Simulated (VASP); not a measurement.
# BaAs2Ru2: input slips in a relaxation and what they do, part 2 of 2

Aim: see how common mistakes in a VASP relaxation show up, on BaAs2Ru2. The starting structure is a computed structure from the Materials Project. The first relaxation on each setting starts from this cell expanded by 3 % in volume.

VASP 6.6.1.

Results so far: reference 20.87 Å³ an atom; a loose energy criterion for the relaxation 21.27 Å³ an atom.

## Step 5: Relaxation with an ionic step far too long

Level of this step: PBEsol; plane waves and PAW (Ba_sv, Ru_pv, As) (VASP).

A slip made on purpose: an ionic step far too long. Against step 2 the input has IBRION = 1 and POTIM = 2 (also changed: NELM and NSW).

INCAR reads:

```
SYSTEM = BaAs2Ru2
PREC = Accurate
ENCUT = 450
EDIFF = 1E-06
NELM = 60
ISMEAR = 1
SIGMA = 0.15
LREAL = .FALSE.
ALGO = Normal
GGA = PS
NBANDS = 30
LASPH = .TRUE.
LORBIT = 11
LWAVE = .FALSE.
LCHARG = .FALSE.
KPAR = 8
IBRION = 1
NSW = 30
ISIF = 3
EDIFFG = -0.006
POTIM = 2
```

POSCAR reads:

```
BaAs2Ru2
1.0
   -4.2125114744      0.0000000000      0.0000000000
    0.0000000000      4.2125114744      0.0000000000
    2.1062557372     -2.1062557372     -6.2739732933
Ba Ru As
1 2 2
Direct
    0.0000000000      0.0000000000      0.0000000000
    0.2500000000      0.7500000000      0.5000000000
    0.7500000000      0.2500000000      0.5000000000
    0.6513672600      0.6513672600      0.3027345200
    0.3486327400      0.3486327400      0.6972654800
```

KPOINTS reads:

```
Automatic mesh
0
Gamma
8 8 8
0 0 0
```

Potentials, in the order of the species: Ba_sv, Ru_pv and As (PBE family, release 64).

Started as:

```bash
$ mpirun -np 8 vasp_std
```

Output:

```text
[... set-up lines as in an earlier step ...]
 entering main loop
       N       E                     dE             d eps       ncg     rms          rms(c)
[... 14 cycles as in an earlier step ...]
   1 F= -.35961440E+02 E0= -.35960656E+02  d E =-.359614E+02
[... from here on, the cycles between the ionic steps are left out ...]
   2 F= -.22597825E+02 E0= -.22598209E+02  d E =0.133636E+02
   3 F= -.35830554E+02 E0= -.35829982E+02  d E =-.132327E+02
   4 F= -.36038479E+02 E0= -.36038142E+02  d E =-.207926E+00
   5 F= -.35759427E+02 E0= -.35759271E+02  d E =0.279052E+00
   6 F= -.36064779E+02 E0= -.36064491E+02  d E =-.305351E+00
   7 F= -.36051420E+02 E0= -.36050692E+02  d E =0.133589E-01
   8 F= -.36075048E+02 E0= -.36074654E+02  d E =-.236287E-01
   9 F= -.36071695E+02 E0= -.36071181E+02  d E =0.335359E-02
  10 F= -.36075650E+02 E0= -.36075236E+02  d E =-.395508E-02
  11 F= -.36075508E+02 E0= -.36075063E+02  d E =0.141441E-03
  12 F= -.36075672E+02 E0= -.36075253E+02  d E =-.163543E-03
  13 F= -.36075646E+02 E0= -.36075217E+02  d E =0.255074E-04
  14 F= -.36075679E+02 E0= -.36075260E+02  d E =-.327813E-04
 BRION: g(F)=  0.454E-06 g(S)=  0.531E-05 retain N=  1 mean eig= 0.13
 eig:   0.134
 reached required accuracy - stopping structural energy minimisation
```

Wall time 1.9 min (8 MPI ranks of Intel Xeon 6975P-C (Granite Rapids), shared host); peak memory 2.9 GiB.

Parts of OUTCAR (step 5):

```text
  Total        0.0035413      0.0035413     -0.0106088      0.0000000      0.0000000      0.0000000
  in kB        0.0543802      0.0543802     -0.1629079      0.0000000      0.0000000      0.0000000
  external PRESSURE =      -0.0180492 kB  Pullay stress =       0.0000000 kB

 POSITION                                       TOTAL-FORCE (eV/Angst)
 -----------------------------------------------------------------------------------
     -0.00000     -0.00000     -0.00000         0.000000     -0.000000      0.000000
      0.00000      2.07440     -3.03080         0.000000      0.000000     -0.000000
     -2.07440      0.00000     -3.03080        -0.000000      0.000000     -0.000000
     -2.07440      2.07440     -1.80149         0.000000     -0.000000      0.001085
      0.00000      0.00000     -4.26012        -0.000000      0.000000     -0.001085
 -----------------------------------------------------------------------------------
    total drift:                                0.000000      0.000000     -0.000000

  FREE ENERGIE OF THE ION-ELECTRON SYSTEM (eV)
  ---------------------------------------------------
  free  energy   TOTEN  =       -36.0756792361 eV

  energy  without entropy=      -36.0744208958  energy(sigma->0) =      -36.07525979

[... 2 parts as in an earlier step ...]

[... 2 further parts left out ...]
[key lines of the parts left out:]
E-fermi :   6.6302
```

Logs of long relaxations may skip ionic steps without a mark.

With an ionic step far too long the cell ends at 20.867 Å³ an atom, -0.02 % from the reference.

## Step 6: Relaxation with a leftover external pressure of 100 kbar

A slip made on purpose: a leftover external pressure of 100 kbar. Against step 2 the input has PSTRESS = 100 (also changed: NELM).

INCAR, as its differences from that of step 5:

```diff
@@ -16,6 +16,6 @@
 KPAR = 8
-IBRION = 1
-NSW = 30
+IBRION = 2
+NSW = 50
 ISIF = 3
 EDIFFG = -0.006
-POTIM = 2
+PSTRESS = 100
```

POSCAR is that of step 5.

KPOINTS is that of step 5.

Started as:

```bash
$ mpirun -np 8 vasp_std
```

Output:

```text
[... set-up lines as in an earlier step ...]
 entering main loop
       N       E                     dE             d eps       ncg     rms          rms(c)
[... 14 cycles as in an earlier step ...]
   1 F= -.29012569E+02 E0= -.29011785E+02  d E =-.290126E+02
[... from here on, the cycles between the ionic steps are left out ...]
   2 F= -.26636431E+02 E0= -.26636674E+02  d E =0.237614E+01
   3 F= -.29664651E+02 E0= -.29664464E+02  d E =-.652082E+00
   4 F= -.29667852E+02 E0= -.29667698E+02  d E =-.655283E+00
   5 F= -.29668086E+02 E0= -.29667946E+02  d E =-.655518E+00
   6 F= -.29822017E+02 E0= -.29821818E+02  d E =-.153931E+00
   7 F= -.29883666E+02 E0= -.29883735E+02  d E =-.215580E+00
   8 F= -.29884904E+02 E0= -.29884895E+02  d E =-.216818E+00
   9 F= -.29890226E+02 E0= -.29890287E+02  d E =-.532196E-02
  10 F= -.29891553E+02 E0= -.29891591E+02  d E =-.664936E-02
  11 F= -.29898322E+02 E0= -.29898405E+02  d E =-.676877E-02
  12 F= -.29900132E+02 E0= -.29900246E+02  d E =-.857900E-02
  13 F= -.29900136E+02 E0= -.29900253E+02  d E =-.858246E-02
  14 F= -.29900599E+02 E0= -.29900760E+02  d E =-.463954E-03
  15 F= -.29900916E+02 E0= -.29901154E+02  d E =-.780642E-03
  16 F= -.29900986E+02 E0= -.29901278E+02  d E =-.700971E-04
  17 F= -.29901047E+02 E0= -.29901317E+02  d E =-.130418E-03
  18 F= -.29901064E+02 E0= -.29901339E+02  d E =-.176531E-04
  19 F= -.29901087E+02 E0= -.29901381E+02  d E =-.404707E-04
[...]
reached required accuracy - stopping structural energy minimisation
```

The job ended after 2.4 min (8 MPI ranks; peak memory 3 GiB; 18 min of CPU time).

From OUTCAR (step 6):

```text
  Total        5.8819098      5.8819098      5.8798811      0.0000000      0.0000000     -0.0000000
  in kB       99.9336708     99.9336708     99.8992024      0.0000000      0.0000000     -0.0000000
  external PRESSURE =      -0.0778187 kB  Pullay stress =     100.0000000 kB

 POSITION                                       TOTAL-FORCE (eV/Angst)
 -----------------------------------------------------------------------------------
      0.00000     -0.00000     -0.00000         0.000000     -0.000000      0.000000
      0.00000      2.04666     -2.81407         0.000000      0.000000      0.000000
     -2.04666      0.00000     -2.81407        -0.000000     -0.000000     -0.000000
     -2.04666      2.04666     -1.59280        -0.000000      0.000000      0.001665
      0.00000      0.00000     -4.03533         0.000000     -0.000000     -0.001665
 -----------------------------------------------------------------------------------
    total drift:                                0.000000      0.000000     -0.000000

  FREE ENERGIE OF THE ION-ELECTRON SYSTEM (eV)
  ---------------------------------------------------
  free  energy   TOTEN  =       -35.7869008921 eV

  energy  without entropy=      -35.7877841091  energy(sigma->0) =      -35.78719530

[... 2 parts as in an earlier step ...]

[... 2 further parts left out ...]
[key lines of the parts left out:]
E-fermi :   7.6979
```

With a leftover external pressure of 100 kbar the cell ends at 18.860 Å³ an atom, -9.64 % from the reference, a by -1.3 % and c by -7.2 %.

## Step 7: Comparison

| run | ended | volume (Å³/atom) | change (%) | pressure left (GPa) | core minutes |
| --- | --- | --- | --- | --- | --- |
| reference | converged | 20.871 | - | -0.01 | 16.8 |
| a loose energy criterion for the relaxation | converged | 21.274 | 1.93 | -0.28 | 4.27 |
| too few ionic steps | not converged | - | - | - | 3.07 |
| an ionic step far too long | converged | 20.867 | -0.02 | 0.0 | 15.5 |
| a leftover external pressure of 100 kbar | converged | 18.86 | -9.64 | 9.99 | 19.3 |

Core minutes are wall time times ranks, summed over the relaxations behind a row (those for a bulk modulus apart), on shared hosts.

## Step 8: Results

```json
{
 "volume of the reference": "20.87 Å³/atom",
 "volume against the reference, a loose energy criterion for the relaxation": "+1.93 %",
 "volume against the reference, an ionic step far too long": "-0.02 %",
 "volume against the reference, a leftover external pressure of 100 kbar": "-9.64 %",
 "run with too few ionic steps": "not converged"
}
```

In words: The run with too few ionic steps didn't converge. Finished, but with signs in the output that stand out against the reference: a loose energy criterion for the relaxation, with the volume changed by +1.9 %, a by -0.1 % and c by +2.1 % (signs: a stress of up to 0.9 GPa and forces of up to 0.35 eV/Å); an ionic step far too long, with the volume changed by less than 0.1 % (signs: an energy that rises by up to 2.7 eV an atom on the way); a leftover external pressure of 100 kbar, with the volume changed by -9.6 %, a by -1.3 % and c by -7.2 % (signs: the Pulay stress that OUTCAR prints, which here is the typed pressure and an energy that rises by up to 0.5 eV an atom on the way). The reference was restarted once and the runs with a slip weren't, so their cells may not have settled fully. Further runs on this material are not shown.

[Lines on the potential files, build, host, timing and source positions are cut from VASP's logs without a mark.]

[Logs are printed without paths, hosts, clocks, repeated set-up lines and the standing remarks that a program may print on its own settings, such as how far it seeks lower states.]

[Hosts, paths, dates, database ids (printed as entryN), source tags and the programs' standing remarks are cut or masked in the printed files.]
